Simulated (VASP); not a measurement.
# Cu2SiHgSe4 (Pmn2_1) in VASP: a series of runs

The runs below take Cu2SiHgSe4 through relaxation of cell and atoms, with LDA.

Program: VASP 6.6.1. These are calculated values, not measurements. Logs are shortened: lines on timing, memory, paths and dates and some standing lists are left out, and cuts for length are marked.

## 1. Starting point

The structure is orthorhombic, space group Pmn2_1 (No. 31). Conventional cell: a = 8.124 Å, b = 6.861 Å, c = 6.650 Å, α = 90.00°, β = 90.00°, γ = 90.00°. Si (site symmetry m) has 4 Se at 2.32 to 2.34 Å as nearest neighbours. Around Cu (site symmetry 1) lie 4 Se at 2.41 to 2.46 Å. Hg (site symmetry m) has 4 Se at 2.69 to 2.75 Å as nearest neighbours. Se (site symmetry m) is surrounded by 1 Si at 2.33 Å and 2 Cu at 2.45 Å. Se (site symmetry 1) is surrounded by 1 Si at 2.32 Å and 2 Cu at 2.42 to 2.46 Å. Se (site symmetry m) is surrounded by 1 Si at 2.34 Å and 2 Cu at 2.41 Å.

The cell is a database's computed one.

## 2. Relaxation of cell and atoms, LDA

File INCAR:

```
SYSTEM = Cu2SiHgSe4
  ALGO = Normal
  EDIFF = 1E-6
  EDIFFG = -0.01
  ENCUT = 600
  IBRION = 2
  ISIF = 3
  ISMEAR = 1
  KPAR = 8
  LASPH = .TRUE.
  LCHARG = .FALSE.
  LREAL = .FALSE.
  LWAVE = .FALSE.
  NELM = 80
  NSW = 90
  PREC = Accurate
  SIGMA = 0.1
```

File KPOINTS:

```
k-points
0
G
  6 6 6
  0 0 0
```

File POSCAR:

```
Cu2SiHgSe4
1.0
    8.1244110000      0.0000000000      0.0000000000
    0.0000000000      6.8606020000      0.0000000000
    0.0000000000      0.0000000000      6.6503500000
Si Cu Hg Se
2 4 2 8
Direct
    0.0000000000      0.6788950000      0.0003110000
    0.5000000000      0.3211050000      0.5003110000
    0.2474540000      0.8238080000      0.5113910000
    0.2525460000      0.1761920000      0.0113910000
    0.7474540000      0.1761920000      0.0113910000
    0.7525460000      0.8238080000      0.5113910000
    0.0000000000      0.3490480000      0.5138330000
    0.5000000000      0.6509520000      0.0138330000
    0.0000000000      0.3489860000      0.9178490000
    0.5000000000      0.6510140000      0.4178490000
    0.2269890000      0.8447380000      0.8738020000
    0.2730110000      0.1552620000      0.3738020000
    0.7269890000      0.1552620000      0.3738020000
    0.7730110000      0.8447380000      0.8738020000
    0.0000000000      0.7085270000      0.3501210000
    0.5000000000      0.2914730000      0.8501210000
```

Potentials or basis: VASP PAW LDA potentials, release 64 (Si, Cu, Hg, Se).

Command:

```bash
> cat potpaw_LDA.64/Si/POTCAR potpaw_LDA.64/Cu/POTCAR potpaw_LDA.64/Hg/POTCAR potpaw_LDA.64/Se/POTCAR > POTCAR
> mpirun -np 8 vasp_std > vasp.out
```

OUTCAR:

```text
SYSTEM = Cu2SiHgSe4
   EDIFF = 1E-6
   EDIFFG = -0.01
   ENCUT = 600
   IBRION = 2
   ISIF = 3
   ISMEAR = 1
   LASPH = .TRUE.
   LREAL = .FALSE.
   NELM = 80
   NSW = 90
   PREC = Accurate

 ion  position               nearest neighbor table
   1  0.000  0.679  0.000-  11 2.32  14 2.32   9 2.33  15 2.34
   2  0.500  0.321  0.500-  12 2.32  13 2.32  10 2.33  16 2.34
   3  0.247  0.824  0.511-  15 2.41  11 2.42  10 2.45  12 2.46
   4  0.253  0.176  0.011-  16 2.41  12 2.42   9 2.45  11 2.46
   5  0.747  0.176  0.011-  16 2.41  13 2.42   9 2.45  14 2.46
   6  0.753  0.824  0.511-  15 2.41  14 2.42  10 2.45  13 2.46
[... 8 lines left out ...]
  15  0.000  0.709  0.350-   1 2.34   3 2.41   6 2.41   7 2.70
  16  0.500  0.291  0.850-   2 2.34   4 2.41   5 2.41   8 2.70

  LATTYP: Found a simple orthorhombic cell.
 ALAT       =     6.6503500000
 B/A-ratio  =     1.0316151781
 C/A-ratio  =     1.2216516424

  Lattice vectors:

 A1 = (   0.0000000000,   0.0000000000,  -6.6503500000)
 A2 = (   0.0000000000,   6.8606020000,   0.0000000000)
 A3 = (   8.1244110000,   0.0000000000,   0.0000000000)

Analysis of symmetry for initial positions (statically):
=====================================================================
 Subroutine PRICEL returns:
 Original cell was already a primitive cell.

 Routine SETGRP: Setting up the symmetry group for a
 simple orthorhombic supercell.

 Subroutine GETGRP returns: Found  4 space group operations
 (whereof  2 operations were pure point group operations)
 out of a pool of  8 trial point group operations.

The static configuration has the point symmetry C_1h.
 The point group associated with its full space group is C_2v.

Analysis of symmetry for dynamics (positions and initial velocities):
=====================================================================
 Subroutine PRICEL returns:
 Original cell was already a primitive cell.

 Routine SETGRP: Setting up the symmetry group for a
 simple orthorhombic supercell.

 Subroutine GETGRP returns: Found  4 space group operations
 (whereof  2 operations were pure point group operations)
 out of a pool of  8 trial point group operations.

The dynamic configuration has the point symmetry C_1h.
 The point group associated with its full space group is C_2v.

 Subroutine INISYM returns: Found  4 space group operations
 (whereof  2 operations are pure point group operations),
 and found     1 'primitive' translations

----------------------------------------------------------------------------------------

                                     Primitive cell

  volume of cell :     370.6795

  direct lattice vectors                    reciprocal lattice vectors
     8.124411000  0.000000000  0.000000000     0.123085846  0.000000000  0.000000000
     0.000000000  6.860602000  0.000000000     0.000000000  0.145759804  0.000000000
     0.000000000  0.000000000  6.650350000     0.000000000  0.000000000  0.150368026

  length of vectors
     8.124411000  6.860602000  6.650350000     0.123085846  0.145759804  0.150368026

  position of ions in fractional coordinates (direct lattice)
     0.000000000  0.678895000  0.000311000
     0.500000000  0.321105000  0.500311000
     0.247454000  0.823808000  0.511391000
     0.252546000  0.176192000  0.011391000
     0.747454000  0.176192000  0.011391000
     0.752546000  0.823808000  0.511391000
[... 8 lines left out ...]
     0.000000000  0.708527000  0.350121000
     0.500000000  0.291473000  0.850121000

  ion indices of the primitive-cell ions
   primitive index   ion index
                 1           1
                 2           2
                 3           3
                 4           4
                 5           5
                 6           6
[... 8 lines left out ...]
                15          15
                16          16

----------------------------------------------------------------------------------------

 KPOINTS: k-points

Automatic generation of k-mesh.
 Grid dimensions read from file:
 generate k-points for:    6    6    6

[... 45 lines left out ...]
   EFERMI_NEDOS =   21; number of points for ismear=-14 and -15
   IALGO  =     38    algorithm
   IMIX   =      4    mixing-type and parameters
     AMIX     =   0.40;   BMIX     =  1.00
     AMIX_MAG =   1.60;   BMIX_MAG =  1.00
  volume/ion in A,a.u.               =      23.17       156.34
  Fermi-wavevector in a.u.,A,eV,Ry     =   1.136447  2.147573 17.572085  1.291512
  Thomas-Fermi vector in A             =   2.273152
   LORBIT       =      0    0 simple, 1 ext, 2 COOP (PROOUT), +10 PAW based schemes
   GGA     = CA    functional components
   LHFCALC =     F    Hartree Fock is set to
   AEXX    =    0.0000 exact exchange contribution
   IVDW    =     0    specifies the selected vdW correction
   LEPSILON=     F    determine dielectric tensor
   LRPA    =     F    only Hartree local field effects (RPA)
 conjugate gradient relaxation of ions
 non-spin polarized calculation
 Methfessel and Paxton  Order N= 1 SIGMA  =   0.10
  energy-cutoff  :      600.00
  volume of cell :      370.68
 maximum number of plane-waves:     12406
 NGX is ok and might be reduce to    70
   NGX = 33   NGY = 27   NGZ = 27

--------------------------------------- Ionic step        1  -------------------------------------------

 number of electron     123.9999989 magnetization

 Free energy of the ion-electron system (eV)
  ---------------------------------------------------
  ext. energy  EPLUGINS =         0.00000000
  ---------------------------------------------------
  free energy    TOTEN  =       -69.95938936 eV

  energy without entropy =      -69.96095612  energy(sigma->0) =      -69.95991162

 E-fermi :   3.2553     XC(G=0):  -9.7257

 val. band max:        3.2425279344   @ k =   0.0000   0.5000   0.0000
 cond. band min:       3.2747036174   @ k =   0.0000   0.0000   0.0000
 fundamental gap:      0.0321756830
 Fermi energy:         3.2553344676

 k-point     1 :       0.0000    0.0000    0.0000
  band No.  band energies     occupation
      1     -11.1998      2.00000
      2     -10.7368      2.00000
      3     -10.0778      2.00000
      4     -10.0450      2.00000
      5     -10.0191      2.00000
      6      -9.9089      2.00000
[... 1982 lines left out ...]
  FREE ENERGIE OF THE ION-ELECTRON SYSTEM (eV)
  ---------------------------------------------------
  free  energy   TOTEN  =       -70.3881314281 eV

  energy  without entropy=      -70.3893012138  energy(sigma->0) =      -70.38852136

[... ionic steps 4 to 28 ...]

--------------------------------------- Ionic step       29  -------------------------------------------

 number of electron     123.9999999 magnetization

------------------------ aborting loop because EDIFF is reached ----------------------------------------

  FORCE on cell =-STRESS in cart. coord.  units (eV):
  Direction    XX          YY          ZZ          XY          YZ          ZX
  --------------------------------------------------------------------------------------
  -------------------------------------------------------------------------------------
  Total        0.0717772      0.1453756      0.0871257      0.0000000      0.0000000      0.0000000
  in kB        0.3351322      0.6787682      0.4067956      0.0000000      0.0000000      0.0000000
  external PRESSURE =       0.4735653 kB  Pullay stress =       0.0000000 kB
[... 85 lines left out ...]
  energy  without entropy=      -70.4281500512  energy(sigma->0) =      -70.42745185

--------------------------------------- Ionic step       31  -------------------------------------------

 number of electron     123.9999999 magnetization

 Free energy of the ion-electron system (eV)
  ---------------------------------------------------
  ext. energy  EPLUGINS =         0.00000000
  ---------------------------------------------------
  free energy    TOTEN  =       -70.42713976 eV

  energy without entropy =      -70.42818782  energy(sigma->0) =      -70.42748911

 E-fermi :   4.0869     XC(G=0): -10.0699

 val. band max:        4.0832886034   @ k =   0.0000   0.0000   0.0000
 cond. band min:       4.1472048197   @ k =   0.0000   0.0000   0.0000
 fundamental gap:      0.0639162163
 Fermi energy:         4.0869486452

 k-point     1 :       0.0000    0.0000    0.0000
  band No.  band energies     occupation
      1     -10.8713      2.00000
      2     -10.2934      2.00000
      3      -9.6465      2.00000
      4      -9.6030      2.00000
      5      -9.5642      2.00000
      6      -9.4282      2.00000
[... 1882 lines left out ...]
  FREE ENERGIE OF THE ION-ELECTRON SYSTEM (eV)
  ---------------------------------------------------
  free  energy   TOTEN  =       -70.4271397577 eV

  energy  without entropy=      -70.4281878211  energy(sigma->0) =      -70.42748911

 reached required accuracy - stopping structural energy minimisation
```

It took 62 min on 8 MPI ranks of Intel Xeon 6975P-C (Granite Rapids), shared host; peak memory 1.7 GiB.

What came out:

```
Free energy                            : -70.4271 eV
Relaxed volume                         : 21.46 Å³/atom
Relaxed cell                           : a = 7.905 Å, b = 6.703 Å, c = 6.480 Å, α = 90.00°, β = 90.00°, γ = 90.00°
Space group after relaxing (to 0.05 Å) : Pmn2_1 (No. 31)
Energy gained by relaxing              : 29.2 meV/atom
Ionic steps                            : 31
Pressure after relaxing                : 0.0 GPa
Largest force after relaxing           : 0.008 eV/Å
Band gap on the k mesh                 : 0.06 eV, direct
```

Forces on the atoms (eV/Å):
```
Si   0.000 -0.001 -0.006
Si   0.000  0.001 -0.006
Cu   0.004  0.001  0.003
Cu  -0.004 -0.001  0.003
Cu   0.004 -0.001  0.003
Cu  -0.004  0.001  0.003
Hg   0.000  0.006  0.000
Hg   0.000 -0.006  0.000
Se   0.000 -0.004 -0.001
Se   0.000  0.004 -0.001
Se  -0.002 -0.004  0.004
Se   0.002  0.004  0.004
Se  -0.002  0.004  0.004
Se   0.002 -0.004  0.004
Se   0.000  0.003 -0.008
Se   0.000 -0.003 -0.008
```

The path:
```
step  energy change (eV)  largest force (eV/Å)  pressure (GPa)  volume (Å³)
   1              0.0000                0.2622           -4.73       370.68
   2             -0.3742                0.3966            2.15       335.17
   3             -0.4287                0.3191            0.10       343.86
   4             -0.4561                0.1255            0.05       343.24
   5             -0.4608                0.0824            0.06       342.86
   6             -0.4626                0.0622           -0.04       343.25
   7             -0.4634                0.0605           -0.11       343.61
   8             -0.4647                0.0402            0.00       343.26
   9             -0.4656                0.0444            0.10       342.82
  10             -0.4657                0.0493            0.13       342.66
  11             -0.4665                0.0406            0.01       343.02
  12             -0.4668                0.0383           -0.04       343.25
  13             -0.4668                0.0424           -0.13       343.70
  14             -0.4669                0.0383            0.00       343.40
  15             -0.4668                0.0406           -0.11       343.60
  16             -0.4669                0.0389           -0.04       343.47
  17             -0.4673                0.0285           -0.01       343.36
  18             -0.4674                0.0286           -0.04       343.33
  19             -0.4676                0.0193            0.07       343.04
  20             -0.4676                0.0176            0.05       343.01
  21             -0.4676                0.0164            0.03       342.95
  22             -0.4675                0.0130            0.10       342.84
  23             -0.4676                0.0154            0.01       342.92
  24             -0.4676                0.0140            0.05       342.88
  25             -0.4677                0.0102            0.03       343.10
  26             -0.4677                0.0108            0.03       343.14
  27             -0.4677                0.0129           -0.04       343.20
  28             -0.4677                0.0119           -0.01       343.16
  29             -0.4677                0.0115            0.05       343.15
  30             -0.4677                0.0100           -0.09       343.58
  31             -0.4678                0.0085           -0.02       343.36
```

Final structure:
```yaml
crystal:
  lattice:
    - [7.90519, 0.00000, 0.00000]
    - [0.00000, 6.70348, 0.00000]
    - [0.00000, 0.00000, 6.47951]
  atoms:
    - { symbol: Si, position: [0.00000, 0.67765, 0.00408] }
    - { symbol: Si, position: [0.50000, 0.32235, 0.50408] }
    - { symbol: Cu, position: [0.25176, 0.82632, 0.50986] }
    - { symbol: Cu, position: [0.24824, 0.17368, 0.00986] }
    - { symbol: Cu, position: [0.75176, 0.17368, 0.00986] }
    - { symbol: Cu, position: [0.74824, 0.82632, 0.50986] }
    - { symbol: Hg, position: [0.00000, 0.34890, 0.51038] }
    - { symbol: Hg, position: [0.50000, 0.65110, 0.01038] }
    - { symbol: Se, position: [0.00000, 0.34564, 0.91579] }
    - { symbol: Se, position: [0.50000, 0.65436, 0.41579] }
    - { symbol: Se, position: [0.22885, 0.84581, 0.87239] }
    - { symbol: Se, position: [0.27115, 0.15419, 0.37239] }
    - { symbol: Se, position: [0.72885, 0.15419, 0.37239] }
    - { symbol: Se, position: [0.77115, 0.84581, 0.87239] }
    - { symbol: Se, position: [0.00000, 0.71213, 0.35776] }
    - { symbol: Se, position: [0.50000, 0.28787, 0.85776] }
```

Caveat: spin-orbit coupling is left out, which moves the levels of the heavy elements.

## 3. Relaxation of cell and atoms, LDA

This run uses another cell than the first one, of 21.46 Å³/atom, 0.926 times its volume.

Edit INCAR of step 2 so:

```diff
@@ -2,4 +2,4 @@
   ALGO = Normal
-  EDIFF = 1E-6
-  EDIFFG = -0.01
+  EDIFF = 1E-7
+  EDIFFG = -0.005
   ENCUT = 600
```

KPOINTS is that of step 2.

File POSCAR:

```
Cu2SiHgSe4                              
1.0
    7.9051929357      0.0000000000      0.0000000000
    0.0000000000      6.7034764161      0.0000000000
    0.0000000000      0.0000000000      6.4795130287
  Si              Cu              Hg              Se            
     2     4     2     8
Direct
     0.0000000000000000    0.6776537262826969    0.0040790632973786
     0.5000000000000000    0.3223462737173027    0.5040790632973715
     0.2517578214807071    0.8263183556421764    0.5098583512783448
     0.2482421785192929    0.1736816443578237    0.0098583512783450
     0.7517578214807071    0.1736816443578237    0.0098583512783450
     0.7482421785192929    0.8263183556421764    0.5098583512783448
     0.0000000000000000    0.3489013174082092    0.5103790893717783
     0.5000000000000000    0.6510986825917907    0.0103790893717784
     0.0000000000000000    0.3456414999270260    0.9157914232750743
     0.5000000000000000    0.6543585000729738    0.4157914232750741
     0.2288483642385311    0.8458136381153631    0.8723878984999400
     0.2711516357614691    0.1541863618846368    0.3723878984999398
     0.7288483642385313    0.1541863618846368    0.3723878984999398
     0.7711516357614687    0.8458136381153631    0.8723878984999400
     0.0000000000000000    0.7121307827447374    0.3577579244992007
     0.5000000000000000    0.2878692172552627    0.8577579244992009
```

Potentials or basis: VASP PAW LDA potentials, release 64 (Si, Cu, Hg, Se).

Command:

```bash
> cat potpaw_LDA.64/Si/POTCAR potpaw_LDA.64/Cu/POTCAR potpaw_LDA.64/Hg/POTCAR potpaw_LDA.64/Se/POTCAR > POTCAR
> mpirun -np 8 vasp_std > vasp.out
```

Run time: 25 min. Hardware: 8 MPI ranks of Intel Xeon 6975P-C (Granite Rapids), shared host; peak memory 1.5 GiB.

It converged, with:

```yaml
Free_energy: -70.4245 eV
Relaxed_volume: 21.46 Å³/atom
Relaxed_cell: a = 7.905 Å, b = 6.703 Å, c = 6.479 Å, α = 90.00°, β = 90.00°, γ = 90.00°
Space_group_after_relaxing_to_0.05_Å: Pmn2_1 (No. 31)
Energy_gained_by_relaxing: 0.0 meV/atom
Ionic_steps: 16
Pressure_after_relaxing: 0.0 GPa
Largest_force_after_relaxing: 0.005 eV/Å
Band_gap_on_the_k_mesh: 0.06 eV, direct
```

Forces in eV/Å, atoms in the order of the input:
```
Si   0.000 -0.002 -0.004
Si   0.000  0.002 -0.004
Cu   0.004  0.002  0.000
Cu  -0.004 -0.002  0.000
Cu   0.004 -0.002  0.000
Cu  -0.004  0.002  0.000
Hg   0.000  0.000  0.001
Hg   0.000  0.000  0.001
Se   0.000  0.004  0.002
Se   0.000 -0.004  0.002
Se  -0.002 -0.003  0.003
Se   0.002  0.003  0.003
Se  -0.002  0.003  0.003
Se   0.002 -0.003  0.003
Se   0.000  0.001 -0.004
Se   0.000 -0.001 -0.004
```

Step by step:
```csv
step,energy change (eV),largest force (eV/Å),pressure (GPa),volume (Å³)
1,0.0000,0.0086,-0.02,343.36
2,0.0000,0.0073,0.03,343.20
3,0.0000,0.0071,0.03,343.22
4,0.0000,0.0072,0.01,343.23
5,-0.0001,0.0092,0.02,343.25
6,-0.0001,0.0072,-0.02,343.36
7,-0.0001,0.0068,-0.02,343.37
8,-0.0001,0.0066,-0.04,343.40
9,-0.0001,0.0070,-0.03,343.38
10,-0.0001,0.0075,-0.01,343.38
11,-0.0001,0.0058,-0.01,343.34
12,-0.0001,0.0068,0.02,343.22
13,-0.0001,0.0070,0.00,343.23
14,-0.0002,0.0068,0.00,343.26
15,-0.0002,0.0072,0.00,343.27
16,-0.0002,0.0047,0.00,343.29
```

Final structure:
```
CELL_PARAMETERS angstrom
7.90459 0.00000 0.00000
0.00000 6.70252 0.00000
0.00000 0.00000 6.47947
ATOMIC_POSITIONS crystal
Si 0.00000 0.67732 0.00382
Si 0.50000 0.32268 0.50382
Cu 0.25172 0.82646 0.51015
Cu 0.24828 0.17354 0.01015
Cu 0.75172 0.17354 0.01015
Cu 0.74828 0.82646 0.51015
Hg 0.00000 0.34995 0.51021
Hg 0.50000 0.65005 0.01021
Se 0.00000 0.34519 0.91560
Se 0.50000 0.65481 0.41560
Se 0.22896 0.84553 0.87257
Se 0.27104 0.15447 0.37257
Se 0.72896 0.15447 0.37257
Se 0.77104 0.84553 0.87257
Se 0.00000 0.71282 0.35743
Se 0.50000 0.28718 0.85743
```

Levels at points of the mesh, in eV from the valence-band top:
```csv
k point,band 59,band 60,band 61,band 62,band 63,band 64,band 65,band 66
"(0.00, 0.00, 0.00)",-0.34,-0.13,-0.06,0.00,0.06,0.78,2.02,2.47
"(0.50, 0.00, 0.00)",-0.59,-0.59,-0.50,-0.50,1.82,1.82,2.24,2.24
"(0.00, 0.50, 0.00)",-0.54,-0.54,-0.43,-0.08,1.02,1.21,1.92,1.93
"(0.50, 0.50, 0.00)",-0.78,-0.78,-0.73,-0.73,1.85,1.85,2.32,2.32
"(0.00, 0.00, 0.50)",-0.41,-0.41,-0.40,-0.40,0.97,0.97,1.89,1.89
"(0.50, 0.00, 0.50)",-0.96,-0.96,-0.87,-0.87,1.88,1.88,2.17,2.17
"(0.00, 0.50, 0.50)",-0.94,-0.94,-0.64,-0.64,1.08,1.08,1.85,1.85
"(0.50, 0.50, 0.50)",-1.32,-1.32,-0.79,-0.79,1.85,1.85,2.13,2.13
```

Caveat: spin-orbit coupling is left out, which moves the levels of the heavy elements.
